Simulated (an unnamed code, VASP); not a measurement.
# Te2Au in two plane-wave programs

One calculation is typed for both programs; each brings its own data sets. How far apart do they land? The structure shown comes from an earlier run, which isn't shown and may have moved the atoms alone.

Program: the unnamed code. Level of theory: plane waves, with VASP 6.6.1 beside it; LDA. Results are calculated unless marked as measured.

### 1. Starting point

Symmetry: P-3m1, No. 164, trigonal system. Conventional cell: a = 4.126 Å, b = 4.126 Å, c = 5.052 Å, α = 90.00°, β = 90.00°, γ = 120.00°. Te has 3 Au at 2.79 Å nearest. Au has 6 Te at 2.79 Å nearest. Farther neighbours and most contacts between anions are not listed. That group holds within 0.01 Å; judged at 0.001 Å it is C2/m (No. 12).

### 2. The unnamed code: elastic constants, LDA

The unnamed code runs on its default PAW (the set named soft_2) files.

Elastic constants are differences of stresses under small strains, so they test the stress and the mesh.

input.yaml

```yaml
crystal:
  lattice:
    - [3.5721189153, -2.0633501725, 0.0006143367]
    - [3.5721189153, 2.0633501725, 0.0006143367]
    - [-0.0024732853, 0.0, 5.0523891668]
  atoms:
    - { symbol: Te, position: [0.6667337103, 0.6667337103, 0.2887056121] }
    - { symbol: Te, position: [0.3332662897, 0.3332662897, 0.7112943879] }
    - { symbol: Au, position: [0.0, 0.0, 0.0] }
kpoints:
  mp_grid: { grid: [14, 14, 12] }
hamiltonian:
  xc: lda
scf:
  occupations: { method: methfessel_paxton, width: 0.25 }
output:
  forces: true
  stress: true
  eigenvalues: true
elastic:
  mode: relaxed_ion
  stencil: two_point
  amplitude: 0.01
```

On the command line:

```sh
$ dft run input.yaml --threads 8 --pin off --max-ram 16384MiB --backend cpu --events-out ev --progress --plain --runs-dir out
```

Numbers of over 12 decimals in the logs are rounded to 6 here.

The log of the run:

```text
Engine: dft, x86_64-unknown-linux-gnu
Pseudopotentials: kind: paw
Pseudopotential: Te, paw, valence charge 16, recommended cutoff 420 eV (normal), Te.paw
Pseudopotential: Au, paw, valence charge 19, recommended cutoff 420 eV (normal), Au.paw
Functional definition: SPW92
  exchange = slater_x
  correlation = pw_c
Crystal: 3 atoms, lattice volume = 74.478 Å³
Basis set: ecut = 420 eV, 1433 PW (Γ)
Bands: 31, of which v1, the nominal top of the filled ones, is band 26 counted from 1 (25 counted from 0)
Symmetry: 4 space group operations
Space group: C2/m (ITA 12), of the structure as read, at distance tolerance 4.2e-5 Å
k-points: 639 of 2352
Non-local potential: Te, projectors of the file, l = 0: 2, l = 1: 2, l = 2: 2, l = 3: 2
Non-local potential: Au, projectors of the file, l = 0: 3, l = 1: 2, l = 2: 2, l = 3: 1
PAW form: soft (Blöchl's): semilocal exchange-correlation on the pseudo side does not see the compensation charge
PAW frozen core: Te, regenerated for the run's functional, and the local potential with it (the file was generated under x = pbe(κ = 0.804, μ = 0.219515), c = pbe(β = 0.066725))
PAW frozen core: Au, regenerated for the run's functional, and the local potential with it (the file was generated under x = pbe(κ = 0.804, μ = 0.219515), c = pbe(β = 0.066725))
PAW one-centre angular grid: Te, 590 points (default); XC on 64 Gauss nodes
PAW one-centre angular grid: Au, 590 points (default); XC on 64 Gauss nodes
Initial density: superposition of atomic densities (neutral atoms: chi_scale 0, normalization atom), corrected by the library's trained network
Initial wavefunctions: pseudopotential atomic-orbital guess
Functional: x = slater, c = lda
SCF iter   1: F=—  HF=-26519.679730 eV  |F-HF|=—  |Δ(HF+E_count)|=         —  Δρ=5.49e-3  dr2=1.02e-2  ethr=1.77e-3  ⟨swp⟩=6.0  Hψ=79622  notcnv=0
preconditioner: auto → LDOS  [metal: Δε(μ)=0.014 eV  Ē_g=9.656 eV  σ=0.250 eV  W_gap=0.05  n_scr=22 (ndim 8)  ℏωp=20.6 eV  f_vac=0.010  D(μ)=1.34/eV (n_scr^D=8)  β→1.0]
SCF iter   2: F=—  HF=-26519.677204 eV  |F-HF|=—  |Δ(HF+E_count)|=   2.53e-3  S|Δr|=    0.00e0  Δρ=2.07e-3  dr2=3.62e-3  ethr=2.00e-5  ⟨swp⟩=2.0  Hψ=38705  notcnv=0
preconditioner: auto → Kerker (q_TF=auto, 2.561 Å⁻¹)  [metal: Δε(μ)=0.007 eV  Ē_g=9.671 eV  σ=0.250 eV  W_gap=0.02  n_scr=22 (ndim 8)  ℏωp=20.6 eV  f_vac=0.006  D(μ)=1.34/eV (n_scr^D=8)  β→0.5]
SCF iter   3: F=—  HF=-26519.675407 eV  |F-HF|=—  |Δ(HF+E_count)|=   1.80e-3  S|Δr|=    0.00e0  Δρ=6.78e-4  dr2=2.67e-4  ethr=7.09e-6  ⟨swp⟩=2.0  Hψ=33248  notcnv=0
SCF iter   4: F=—  HF=-26519.675344 eV  |F-HF|=—  |Δ(HF+E_count)|=   6.21e-5  S|Δr|=    0.00e0  Δρ=1.08e-4  dr2=1.68e-5  ethr=5.23e-7  ⟨swp⟩=2.2  Hψ=25527  notcnv=0
SCF iter   5: F=—  HF=-26519.675337 eV  |F-HF|=—  |Δ(HF+E_count)|=   7.90e-6  S|Δr|=    0.00e0  Δρ=3.20e-5  dr2=1.03e-6  ethr=3.29e-8  ⟨swp⟩=2.7  Hψ=35002  notcnv=0
SCF iter   6: F=—  HF=-26519.675337 eV  |F-HF|=—  |Δ(HF+E_count)|=   3.68e-7  S|Δr|=    0.00e0  Δρ=1.24e-5  dr2=2.38e-7  ethr=2.02e-9  ⟨swp⟩=2.1  Hψ=32971  notcnv=0
SCF iter   7: F=—  HF=-26519.675337 eV  |F-HF|=—  |Δ(HF+E_count)|=   4.13e-8  S|Δr|=    0.00e0  Δρ=5.63e-6  dr2=5.04e-8  ethr=4.68e-10  ⟨swp⟩=2.9  Hψ=33064  notcnv=0
SCF iter   8: F=—  HF=-26519.675337 eV  |F-HF|=—  |Δ(HF+E_count)|=   1.03e-8  S|Δr|=    0.00e0  Δρ=2.06e-6  dr2=2.99e-9  ethr=9.89e-11  ⟨swp⟩=2.1  Hψ=26120  notcnv=0
SCF iter   9: F=—  HF=-26519.675337 eV  |F-HF|=—  |Δ(HF+E_count)|=  5.13e-10  S|Δr|=    0.00e0  Δρ=4.84e-7  dr2=2.80e-10  ethr=5.85e-12  ⟨swp⟩=2.0  Hψ=35153  notcnv=0
SCF iter  10: F=—  HF=-26519.675337 eV  |F-HF|=—  |Δ(HF+E_count)|=  5.09e-11  S|Δr|=    0.00e0  Δρ=1.17e-7  dr2=1.46e-11  ethr=5.48e-13 (applied; sched 1.00e-12)  ⟨swp⟩=2.5  Hψ=29992  notcnv=0
SCF iter  11: F=—  HF=-26519.675337 eV  |F-HF|=—  |Δ(HF+E_count)|=  3.64e-12  S|Δr|=    0.00e0  Δρ=2.92e-8  dr2=7.68e-13  ethr=2.86e-14 (applied; sched 1.00e-12)  ⟨swp⟩=2.2  Hψ=24613  notcnv=0  defer=327
SCF iter  12: F=-26519.675337 eV  HF=-26519.675337 eV  |F-HF|=0.00e0  |Δ(HF+E_count)|=    0.00e0  S|Δr|=    0.00e0  Δρ=6.90e-9  dr2=2.98e-14  ethr=1.00e-12  ⟨swp⟩=7.1  Hψ=74863  notcnv=0
SCF 1 converged in 12 iterations: F = -26519.675337 eV  dr2 = 2.98e-14
  greatest PAW one-centre occupation: 1.003 electrons in one spin orbital (limit 2), on the Au atom at site 2 (counted from 0), in its partial waves of l = 0
relax step   1: F+E_penalty+E_count = -26519.67533684 eV  Δ(F+E_penalty+E_count) = +0.000e0 eV  max|allowed force component| = 1.236e-3 eV/Å  Δτ_max = 0.0000 Å  (12 SCF iters, accepted)
[...]
relax step   3: F+E_penalty+E_count = -26519.67440837 eV  Δ(F+E_penalty+E_count) = -9.945e-8 eV  max|allowed force component| = 4.836e-4 eV/Å  Δτ_max = 0.0005 Å  (7 SCF iters, accepted)
[...]
relax step   4: F+E_penalty+E_count = -26519.67440840 eV  Δ(F+E_penalty+E_count) = -2.808e-8 eV  max|allowed force component| = 6.457e-6 eV/Å  Δτ_max = 0.0001 Å  (6 SCF iters, accepted)
iter 1 solved again at ethr=1.00e-12 eV; its pass at ethr=3.10e-3 eV (dr2=9.00e-14 eV) is discarded
SCF iter   1: F=—  HF=-26519.674408 eV  |F-HF|=—  |Δ(HF+E_count)|=         —  Δρ=8.22e-9  dr2=8.84e-14  ethr=1.00e-12  ⟨swp⟩=2.4  Hψ=168827  notcnv=0
[...]
Internal energy: -26519.677079 eV  (E = F + TS)
E sigma→0 (E₀):  -26519.675773 eV
Entropy (-TS):   0.001742 eV (0.581 meV/atom)
Fermi energy:    13.144665 eV
--- Per-component energies (eV) ---
  E_band       = -758.920144
  E_kinetic    = 970.306777
  E_local      = -4474.829005  (includes V_loc(G=0)·N_el)
  E_nonlocal   = -529.855974
  E_hartree    = 2446.821281
  E_xc         = -476.216248
  E_vxc        = -487.058495  (∫ρ·V_xc dr)
  E_paw        = -18442.682126  (= ΣΔE_a)
  E_vpaw       = -1131.126903  (= ΣTr[D̂ρ^β])
  E_aug_tail   = 0.000893  (compensation charges beyond the density's cutoff)
  E_ewald      = -6015.102718
  E_core_change = 1.880040  (= ΣΔE_core)
  E_smearing   = 0.001742  (= −TS)
  E_closure    = 0.000000  (closes the sum)
  Σ components = -26519.675337   (vs F -26519.675337, Δ=0.00e0)
--- Forces (eV/Å), atoms counted from 1 ---
  atom   1  Te    -0.00003354    -0.00000000     0.00000086
  atom   2  Te     0.00003354     0.00000000    -0.00000086
  atom   3  Au     0.00000000     0.00000000     0.00000000
  max |Σ_I F_I| component: 0.00e0 eV/Å
--- Stress (GPa, compression-positive) ---
        0.023298      -0.000000       0.005686
       -0.000000      -0.001628       0.000000
        0.005686       0.000000      -0.015416
  P = ⅓ Tr σ = 0.0021 GPa (0.021 kbar)
--- Band table (eV; the first three rows and the last of 639) ---
  k-point 0: bands = [... 22 lower, 12.7021, 12.7028, 12.8245, 12.8283, 14.2201, 16.1810, 16.2926, 19.0524, ... 1 higher]
  k-point 1: bands = [... 22 lower, 12.4249, 12.4277, 13.1297, 13.1314, 14.0811, 15.9138, 16.7013, 18.9809, ... 1 higher]
  k-point 2: bands = [... 22 lower, 12.1311, 12.1348, 13.5061, 13.5070, 13.6671, 15.8721, 17.1697, 18.7866, ... 1 higher]
  k-point 638: bands = [... 22 lower, 8.8780, 11.3739, 12.2150, 12.4240, 13.5776, 17.2586, 17.8515, 19.8578, ... 1 higher]
--- Elastic constants: 6 strain directions × 2 members + reference (group order 4) ---
  dense FFT box of the reference and of every strained cell: 30×30×36
  strains applied: 11, 22, 33, 23, 13, 12; error gains: componentwise 1.00 (the most a stress slope's error grows in a printed constant), spectral 1.00 (1 for all six strains in a standard setting)
  reference relaxed by the batch: 4 steps; max|allowed force component| 1.24e-3 eV/Å at the deck's positions, 3.35e-5 at the last accepted step, 3.35e-5 by the solve of record
  largest displacement 2.6e-4 Å; the constants are those of the deck's cell at these positions:
  atoms:
    - { symbol: Te, position: [0.666702, 0.666702, 0.288681] }
    - { symbol: Te, position: [0.333298, 0.333298, 0.711319] }
    - { symbol: Au, position: [0, 0, 0] }
  C = ∂σ_k/∂η_j (tension-positive GPa; Voigt order 11 22 33 23 13 12):
       137.723     58.374     67.602     -0.000    -20.914      0.000
        58.450    137.916     67.595     -0.000     20.855      0.000
        67.571     67.619    106.070     -0.000      0.023      0.000
         0.000      0.000      0.000     49.515     -0.000     20.858
       -21.009     20.992      0.049     -0.000     49.486     -0.000
        -0.000      0.000     -0.000     20.866      0.000     39.962
  reference stress σ⁰ (GPa):     -0.023      0.002      0.015     -0.000     -0.006      0.000
  C* (energy form; C + prestress term) asymmetry max|C*_kj − C*_jk| = 1.314e-1 GPa — a small one proves nothing (zero by symmetry where the batch's group is 432, −43m or m−3m); a large one is finite-difference/SCF noise where every solve meets its electron count
  moduli (Voigt/Reuss/Hill, GPa): K = 85.44/84.62/85.03   G = 40.33/31.19/35.76   E = 94.09   ν = 0.316
  mechanically stable: yes (min eigenvalue of sym C = 23.34 GPa)
  strain η (Voigt 11):  stress-route row diagonal C_11 = 137.72 GPa, energy-path curvature d²(F+E_count+ΔE)/dδ²/Ω₀ = 138.07 GPa
         δ    σ_11 (GPa)             F (eV)   n_scf  n_hpsi   n_pw
    -1.000e-2      -1.4525      -26519.6719408       2  166498   1473   relax 4 steps, max|allowed force component| 4.73e-5 eV/Å
     1.000e-2       1.3020      -26519.6723178       2  166678   1488   relax 5 steps, max|allowed force component| 1.33e-6 eV/Å
  strain η (Voigt 22):  stress-route row diagonal C_22 = 137.92 GPa, energy-path curvature d²(F+E_count+ΔE)/dδ²/Ω₀ = 138.09 GPa
         δ    σ_22 (GPa)             F (eV)   n_scf  n_hpsi   n_pw
    -1.000e-2      -1.4262      -26519.6720584       2  166436   1467   relax 3 steps, max|allowed force component| 3.64e-5 eV/Å
     1.000e-2       1.3321      -26519.6721991       2  167253   1489   relax 4 steps, max|allowed force component| 6.93e-6 eV/Å
  strain η (Voigt 33):  stress-route row diagonal C_33 = 106.07 GPa, energy-path curvature d²(F+E_count+ΔE)/dδ²/Ω₀ = 106.08 GPa
         δ    σ_33 (GPa)             F (eV)   n_scf  n_hpsi   n_pw
    -1.000e-2      -1.0726      -26519.6729005       2  167730   1473   relax 3 steps, max|allowed force component| 3.49e-6 eV/Å
     1.000e-2       1.0488      -26519.6728459       2  166957   1490   relax 3 steps, max|allowed force component| 1.77e-5 eV/Å
  strain η (Voigt 23):  stress-route row diagonal C_44 = 49.52 GPa, energy-path curvature d²(F+E_count+ΔE)/dδ²/Ω₀ = 49.52 GPa
         δ    σ_23 (GPa)             F (eV)   n_scf  n_hpsi   n_pw
    -1.000e-2      -0.4952      -26519.6741883       2  308362   1476   relax 4 steps, max|allowed force component| 2.40e-6 eV/Å
     1.000e-2       0.4952      -26519.6741883       2  310012   1476   relax 4 steps, max|allowed force component| 7.65e-6 eV/Å
  strain η (Voigt 13):  stress-route row diagonal C_55 = 49.49 GPa, energy-path curvature d²(F+E_count+ΔE)/dδ²/Ω₀ = 49.50 GPa
         δ    σ_13 (GPa)             F (eV)   n_scf  n_hpsi   n_pw
    -1.000e-2      -0.4936      -26519.6741731       2  167166   1478   relax 3 steps, max|allowed force component| 1.14e-5 eV/Å
     1.000e-2       0.4961      -26519.6742027       2  166398   1478   relax 4 steps, max|allowed force component| 2.36e-8 eV/Å
  strain η (Voigt 12):  stress-route row diagonal C_66 = 39.96 GPa, energy-path curvature d²(F+E_count+ΔE)/dδ²/Ω₀ = 39.98 GPa
         δ    σ_12 (GPa)             F (eV)   n_scf  n_hpsi   n_pw
    -1.000e-2      -0.3996      -26519.6744084       2  309690   1480   relax 4 steps, max|allowed force component| 4.29e-5 eV/Å
     1.000e-2       0.3996      -26519.6744084       2  310613   1480   relax 4 steps, max|allowed force component| 6.46e-6 eV/Å
[key lines of the parts left out:]
SCF converged after 10 iterations
Free energy (F): -26519.675337 eV
```

Elapsed: 13 min, on 8 threads of Intel Xeon at 2.70GHz, shared host; peak memory 2.5 GiB.

The column dr2 measures how far the density is from self-consistency, as an energy; F and HF (Harris–Foulkes) agree once it is small.

(Continued in part 2 of 2.)

[Lines on the potential files, build, host, timing and source positions are cut from VASP's logs without a mark.]

[Logs are printed without paths, hosts, clocks, repeated set-up lines and the standing remarks that a program may print on its own settings, such as how far it seeks lower states.]

[Hosts, paths, dates, database ids (printed as entryN), source tags and the programs' standing remarks are cut or masked in the printed files.]

[VASP runs that did not converge can be left out without a line of their own.]
